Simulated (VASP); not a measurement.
# Li5CuSO2 (P4/mmm) in VASP: single point with PBEsol

Aim: the single point of Li5CuSO2 with PBEsol.

All numbers are computed with VASP 6.6.1; they aren't measurements. Logs are shortened: lines on timing, memory, paths and dates and some standing lists are left out, and cuts for length are marked.

## 1. The cell of the first run

It takes space group P4/mmm (No. 123, tetragonal). Conventional cell: a = 3.863 Å, b = 3.863 Å, c = 7.750 Å, α = 90.00°, β = 90.00°, γ = 90.00°. Li (site symmetry 4/mmm) has 2 O at 2.05 Å and 8 Li at 2.59 Å and 4 S at 2.73 Å within 2.8 Å. Within 2.6 Å of Li (site symmetry 2mm) lie 2 O at 1.96 Å and 2 Li at 2.59 Å and 2 S at 2.59 Å. Cu (site symmetry 4/mmm) has 2 O at 1.82 Å within 2.4 Å. S (site symmetry 4/mmm) has 12 Li at 2.59 to 2.73 Å and 8 O at 3.42 Å within 3.5 Å. O (site symmetry 4mm) has 1 Cu at 1.82 Å and 5 Li at 1.96 to 2.05 Å within 2.4 Å.

## 2. Single point, PBEsol

The input, INCAR:

```
ALGO = Normal
EDIFF = 1E-6
ENCUT = 750
GGA = PS
GGA_COMPAT = F
ISIF = 2
ISMEAR = 0
LASPH = T
LCHARG = T
LELF = T
LREAL = F
LVHAR = T
LWAVE = F
NBANDS = 32
NELM = 120
PREC = Accurate
SIGMA = 0.01
```

The input, KPOINTS:

```
k-points
0
Gamma
  5 5 3
```

The input, POSCAR:

```
Li5CuSO2
1.0
    3.8633400000      0.0000000000      0.0000000000
    0.0000000000      3.8633400000      0.0000000000
    0.0000000000      0.0000000000      7.7502700000
Li Cu S O
5 1 1 2
Direct
    0.0000000000      0.0000000000      0.5000000000
    0.0000000000      0.5000000000      0.2776400000
    0.0000000000      0.5000000000      0.7223600000
    0.5000000000      0.0000000000      0.2776400000
    0.5000000000      0.0000000000      0.7223600000
    0.0000000000      0.0000000000      0.0000000000
    0.5000000000      0.5000000000      0.5000000000
    0.0000000000      0.0000000000      0.2351000000
    0.0000000000      0.0000000000      0.7649000000
```

Potentials or basis: VASP PAW PBE potentials, release 64 (Li_sv, Cu, S, O).

Started as:

```bash
> cat potpaw_PBE.64/Li_sv/POTCAR potpaw_PBE.64/Cu/POTCAR potpaw_PBE.64/S/POTCAR potpaw_PBE.64/O/POTCAR > POTCAR
> mpirun -np 1 vasp_std > vasp.out
```

OUTCAR:

```text
EDIFF = 1E-6
   ENCUT = 750
   GGA = PS
   ISIF = 2
   ISMEAR = 0
   LASPH = T
   LREAL = F
   NELM = 120
   PREC = Accurate

 ion  position               nearest neighbor table
   1  0.000  0.000  0.500-   8 2.05   9 2.05   4 2.59   5 2.59   2 2.59   3 2.59   2 2.59   3 2.59
                             4 2.59   5 2.59
   2  0.000  0.500  0.278-   8 1.96   8 1.96   1 2.59   1 2.59   7 2.59   7 2.59
   3  0.000  0.500  0.722-   9 1.96   9 1.96   1 2.59   1 2.59   7 2.59   7 2.59
   4  0.500  0.000  0.278-   8 1.96   8 1.96   1 2.59   7 2.59   1 2.59   7 2.59
   5  0.500  0.000  0.722-   9 1.96   9 1.96   1 2.59   7 2.59   1 2.59   7 2.59
   6  0.000  0.000  0.000-   8 1.82   9 1.82
   7  0.500  0.500  0.500-   2 2.59   3 2.59   4 2.59   5 2.59   4 2.59   5 2.59   2 2.59   3 2.59

   8  0.000  0.000  0.235-   6 1.82   4 1.96   2 1.96   2 1.96   4 1.96   1 2.05
   9  0.000  0.000  0.765-   6 1.82   5 1.96   3 1.96   3 1.96   5 1.96   1 2.05

  LATTYP: Found a simple tetragonal cell.
 ALAT       =     3.8633400000
 C/A-ratio  =     2.0061061154

  Lattice vectors:

 A1 = (   3.8633400000,   0.0000000000,   0.0000000000)
 A2 = (   0.0000000000,   3.8633400000,   0.0000000000)
 A3 = (   0.0000000000,   0.0000000000,   7.7502700000)

Analysis of symmetry for initial positions (statically):
=====================================================================
 Subroutine PRICEL returns:
 Original cell was already a primitive cell.

 Routine SETGRP: Setting up the symmetry group for a
 simple tetragonal supercell.

 Subroutine GETGRP returns: Found 16 space group operations
 (whereof 16 operations were pure point group operations)
 out of a pool of 16 trial point group operations.

The static configuration has the point symmetry D_4h.

Analysis of symmetry for dynamics (positions and initial velocities):
=====================================================================
 Subroutine PRICEL returns:
 Original cell was already a primitive cell.

 Routine SETGRP: Setting up the symmetry group for a
 simple tetragonal supercell.

 Subroutine GETGRP returns: Found 16 space group operations
 (whereof 16 operations were pure point group operations)
 out of a pool of 16 trial point group operations.

The dynamic configuration has the point symmetry D_4h.

 Subroutine INISYM returns: Found 16 space group operations
 (whereof 16 operations are pure point group operations),
 and found     1 'primitive' translations

----------------------------------------------------------------------------------------

                                     Primitive cell

  volume of cell :     115.6758

  direct lattice vectors                    reciprocal lattice vectors
     3.863340000  0.000000000  0.000000000     0.258843384  0.000000000  0.000000000
     0.000000000  3.863340000  0.000000000     0.000000000  0.258843384  0.000000000
     0.000000000  0.000000000  7.750270000     0.000000000  0.000000000  0.129027763

  length of vectors
     3.863340000  3.863340000  7.750270000     0.258843384  0.258843384  0.129027763

  position of ions in fractional coordinates (direct lattice)
     0.000000000  0.000000000  0.500000000
     0.000000000  0.500000000  0.277640000
     0.000000000  0.500000000  0.722360000
     0.500000000  0.000000000  0.277640000
     0.500000000  0.000000000  0.722360000
     0.000000000  0.000000000  0.000000000
     0.500000000  0.500000000  0.500000000
     0.000000000  0.000000000  0.235100000
     0.000000000  0.000000000  0.764900000

  ion indices of the primitive-cell ions
   primitive index   ion index
                 1           1
                 2           2
                 3           3
                 4           4
                 5           5
                 6           6
                 7           7
                 8           8
                 9           9

----------------------------------------------------------------------------------------

 KPOINTS: k-points

Automatic generation of k-mesh.
 Grid dimensions read from file:
 generate k-points for:    5    5    3

 Generating k-lattice:

  Cartesian coordinates                     Fractional coordinates (reciprocal lattice)
     0.051768677  0.000000000  0.000000000     0.200000000  0.000000000  0.000000000
     0.000000000  0.051768677  0.000000000     0.000000000  0.200000000  0.000000000
     0.000000000  0.000000000  0.043009254     0.000000000  0.000000000  0.333333333

  Length of vectors
     0.051768677  0.051768677  0.043009254

  Shift w.r.t. Gamma in fractional coordinates (k-lattice)
     0.000000000  0.000000000  0.000000000

 Subroutine IBZKPT returns following result:
 ===========================================

 Found     12 irreducible k-points:

 Following reciprocal coordinates:
            Coordinates               Weight
  0.000000  0.000000  0.000000      1.000000
  0.200000  0.000000  0.000000      4.000000
  0.400000  0.000000  0.000000      4.000000
  0.200000  0.200000  0.000000      4.000000
  0.400000  0.200000  0.000000      8.000000
  0.400000  0.400000  0.000000      4.000000
  0.000000  0.000000  0.333333      2.000000
  0.200000  0.000000  0.333333      8.000000
  0.400000  0.000000  0.333333      8.000000
  0.200000  0.200000  0.333333      8.000000
  0.400000  0.200000  0.333333     16.000000
  0.400000  0.400000  0.333333      8.000000
   k-points           NKPTS =     12   k-points in BZ     NKDIM =     12   number of bands    NBANDS=     32
   number of dos      NEDOS =    301   number of ions     NIONS =      9
   total plane-waves  NPLWV =  90720
   dimension x,y,z NGX =    36 NGY =   36 NGZ =   70
   dimension x,y,z NGXF=    72 NGYF=   72 NGZF=  140
   ions per type =               5   1   1   2
   NGX,Y,Z   is equivalent  to a cutoff of  15.49, 15.49, 15.02 a.u.
   NGXF,Y,Z  is equivalent  to a cutoff of  30.98, 30.98, 30.03 a.u.
 SYSTEM =  unknown system
   PREC   = accura    normal or accurate (medium, high low for compatibility)
   ISTART =      0    job   : 0-new  1-cont  2-samecut
   ICHARG =      2    charge: 1-file 2-atom 10-const
   ISPIN  =      1    spin polarized calculation?
   LNONCOLLINEAR =      F non collinear calculations
   LSORBIT =      F    spin-orbit coupling
   LASPH  =      T    aspherical Exc in radial PAW
   ENCUT  =  750.0 eV  55.12 Ry    7.42 a.u.   8.63  8.63 17.31*2*pi/ulx,y,z
   NELM   =    120;   NELMIN=  2; NELMDL= -5     # of ELM steps
   EDIFF  = 0.1E-05   stopping-criterion for ELM
   LREAL  =      F    real-space projection
   EDIFFG = 0.1E-04   stopping-criterion for IOM
   NSW    =      0    number of steps for IOM
   IBRION =     -1    ionic relax: 0-MD 1-quasi-New 2-CG
   NFREE  =      0    steps in history (QN), initial steepest desc. (CG)
   ISIF   =      2    stress and relaxation
   ISYM   =      2    0-nonsym 1-usesym 2-fastsym
   POTIM  = 0.5000    time-step for ionic-motion
   TEBEG  =    0.0;   TEEND  =   0.0 temperature during run
   PSTRESS=    0.0 pullay stress
   NELECT =      44.0000    total number of electrons
   NUPDOWN=      -1.0000    fix difference up-down
   EMIN   =  10.00;   EMAX   =-10.00  energy-range for DOS
   EFERMI =   0.00;   METHOD = LEGACY
   ISMEAR =     0;   SIGMA  =   0.01  broadening in eV -4-tet -1-fermi 0-gaus
   EFERMI_NEDOS =   21; number of points for ismear=-14 and -15
   IALGO  =     38    algorithm
   IMIX   =      4    mixing-type and parameters
     AMIX     =   0.40;   BMIX     =  1.00
     AMIX_MAG =   1.60;   BMIX_MAG =  1.00
  volume/ion in A,a.u.               =      12.85        86.74
  Fermi-wavevector in a.u.,A,eV,Ry     =   1.186164  2.241525 19.143201  1.406986
  Thomas-Fermi vector in A             =   2.322343
   LORBIT       =      0    0 simple, 1 ext, 2 COOP (PROOUT), +10 PAW based schemes
   GGA     = PS    functional components
   LHFCALC =     F    Hartree Fock is set to
   AEXX    =    0.0000 exact exchange contribution
   IVDW    =     0    specifies the selected vdW correction
   LEPSILON=     F    determine dielectric tensor
   LRPA    =     F    only Hartree local field effects (RPA)
 non-spin polarized calculation
 Gauss-broadening in eV      SIGMA  =   0.01
  energy-cutoff  :      750.00
  volume of cell :      115.68
 maximum number of plane-waves:      5451
 NGX is ok and might be reduce to    36
   NGX = 17   NGY = 17   NGZ = 35

 number of electron      44.0000010 magnetization

 Free energy of the ion-electron system (eV)
  ---------------------------------------------------
  ext. energy  EPLUGINS =         0.00000000
  ---------------------------------------------------
  free energy    TOTEN  =       -42.01061560 eV

  energy without entropy =      -42.01061560  energy(sigma->0) =      -42.01061560

 E-fermi :   1.8844     XC(G=0):  -8.9958

 val. band max:        1.7895532247   @ k =   0.4000   0.0000   0.0000
 cond. band min:       4.2793707899   @ k =   0.4000   0.0000   0.0000
 fundamental gap:      2.4898175652
 Fermi energy:         1.8843679412

 k-point     1 :       0.0000    0.0000    0.0000
  band No.  band energies     occupation
      1     -42.2681      2.00000
      2     -41.8362      2.00000
      3     -41.8335      2.00000
      4     -41.7849      2.00000
      5     -41.7840      2.00000
      6     -15.2314      2.00000
[... 24 lines left out ...]
     31      10.0769      0.00000
     32      10.8984      0.00000

 k-point     2 :       0.2000    0.0000    0.0000
  band No.  band energies     occupation
      1     -42.2673      2.00000
      2     -41.8310      2.00000
      3     -41.8290      2.00000
      4     -41.7896      2.00000
      5     -41.7887      2.00000
      6     -15.2450      2.00000
[... 24 lines left out ...]
     31       9.8560      0.00000
     32      10.9055      0.00000

 k-point     3 :       0.4000    0.0000    0.0000
  band No.  band energies     occupation
      1     -42.2659      2.00000
      2     -41.8174      2.00000
      3     -41.8169      2.00000
      4     -41.8018      2.00000
      5     -41.8013      2.00000
      6     -15.2672      2.00000
[... 24 lines left out ...]
     31      11.1116      0.00000
     32      11.1998      0.00000

 k-point     4 :       0.2000    0.2000    0.0000
  band No.  band energies     occupation
      1     -42.2664      2.00000
      2     -41.8266      2.00000
      3     -41.8253      2.00000
      4     -41.7934      2.00000
      5     -41.7924      2.00000
      6     -15.2598      2.00000
[... 24 lines left out ...]
     31       9.8835      0.00000
     32      10.2420      0.00000

 k-point     5 :       0.4000    0.2000    0.0000
  band No.  band energies     occupation
      1     -42.2651      2.00000
      2     -41.8156      2.00000
      3     -41.8155      2.00000
      4     -41.8033      2.00000
      5     -41.8025      2.00000
      6     -15.2837      2.00000
[... 164 lines left out ...]
     31      10.9416      0.00000
     32      11.5217      0.00000

 k-point    10 :       0.2000    0.2000    0.3333
  band No.  band energies     occupation
      1     -42.2664      2.00000
      2     -41.8267      2.00000
      3     -41.8252      2.00000
      4     -41.7934      2.00000
      5     -41.7925      2.00000
      6     -15.2702      2.00000
[... 24 lines left out ...]
     31       9.9953      0.00000
     32      10.8389      0.00000

 k-point    11 :       0.4000    0.2000    0.3333
  band No.  band energies     occupation
      1     -42.2651      2.00000
      2     -41.8156      2.00000
      3     -41.8155      2.00000
      4     -41.8033      2.00000
      5     -41.8025      2.00000
      6     -15.2959      2.00000
[... 24 lines left out ...]
     31      10.5481      0.00000
     32      10.9234      0.00000

 k-point    12 :       0.4000    0.4000    0.3333
  band No.  band energies     occupation
      1     -42.2638      2.00000
      2     -41.8117      2.00000
      3     -41.8111      2.00000
      4     -41.8071      2.00000
      5     -41.8061      2.00000
      6     -15.3232      2.00000
[... 24 lines left out ...]
     31      10.8517      0.00000
     32      11.0969      0.00000

------------------------ aborting loop because EDIFF is reached ----------------------------------------

  FORCE on cell =-STRESS in cart. coord.  units (eV):
  Direction    XX          YY          ZZ          XY          YZ          ZX
  --------------------------------------------------------------------------------------
  -------------------------------------------------------------------------------------
  Total       -1.5870585     -1.5870585     -2.6413698      0.0000000      0.0000000     -0.0000000
  in kB      -21.9816770    -21.9816770    -36.5844978      0.0000000      0.0000000     -0.0000000
  external PRESSURE =     -26.8492839 kB  Pullay stress =       0.0000000 kB

 VOLUME and BASIS-vectors are now :
 -----------------------------------------------------------------------------
  energy-cutoff  :      750.00
  volume of cell :      115.68
      direct lattice vectors                 reciprocal lattice vectors
     3.863340000  0.000000000  0.000000000     0.258843384  0.000000000  0.000000000
     0.000000000  3.863340000  0.000000000     0.000000000  0.258843384  0.000000000
     0.000000000  0.000000000  7.750270000     0.000000000  0.000000000  0.129027763

 POSITION                                       TOTAL-FORCE (eV/Angst)
 -----------------------------------------------------------------------------------
      0.00000      0.00000      3.87514        -0.000000      0.000000      0.000000
      0.00000      1.93167      2.15178        -0.000000     -0.000000     -0.001930
      0.00000      1.93167      5.59849        -0.000000     -0.000000      0.001930
      1.93167      0.00000      2.15178         0.000000      0.000000     -0.001930
      1.93167      0.00000      5.59849        -0.000000      0.000000      0.001930
      0.00000      0.00000      0.00000        -0.000000      0.000000      0.000000
      1.93167      1.93167      3.87514        -0.000000      0.000000      0.000000
      0.00000      0.00000      1.82209        -0.000000      0.000000     -0.172039
      0.00000      0.00000      5.92818         0.000000      0.000000      0.172039
 -----------------------------------------------------------------------------------
    total drift:                                0.000000     -0.000000      0.000000

  FREE ENERGIE OF THE ION-ELECTRON SYSTEM (eV)
  ---------------------------------------------------
  free  energy   TOTEN  =       -42.0106156024 eV

  energy  without entropy=      -42.0106156024  energy(sigma->0) =      -42.01061560
```

Wall time 3.1 min (1 thread of Intel Xeon 8481C, shared host); peak memory 0.33 GiB.

Results:

```yaml
Free_energy: -42.0106 eV
Pressure: -2.7 GPa
Largest_force: 0.172 eV/Å
Band_gap_on_the_k_mesh: 2.49 eV
```

Forces on the atoms (eV/Å):
```
Li   0.000  0.000  0.000
Li   0.000  0.000 -0.002
Li   0.000  0.000  0.002
Li   0.000  0.000 -0.002
Li   0.000  0.000  0.002
Cu   0.000  0.000  0.000
S    0.000  0.000  0.000
O    0.000  0.000 -0.172
O    0.000  0.000  0.172
```

Caveat: the PAW data sets were made with another functional, which shifts forces and pressure a little. A k mesh can miss the band edges.
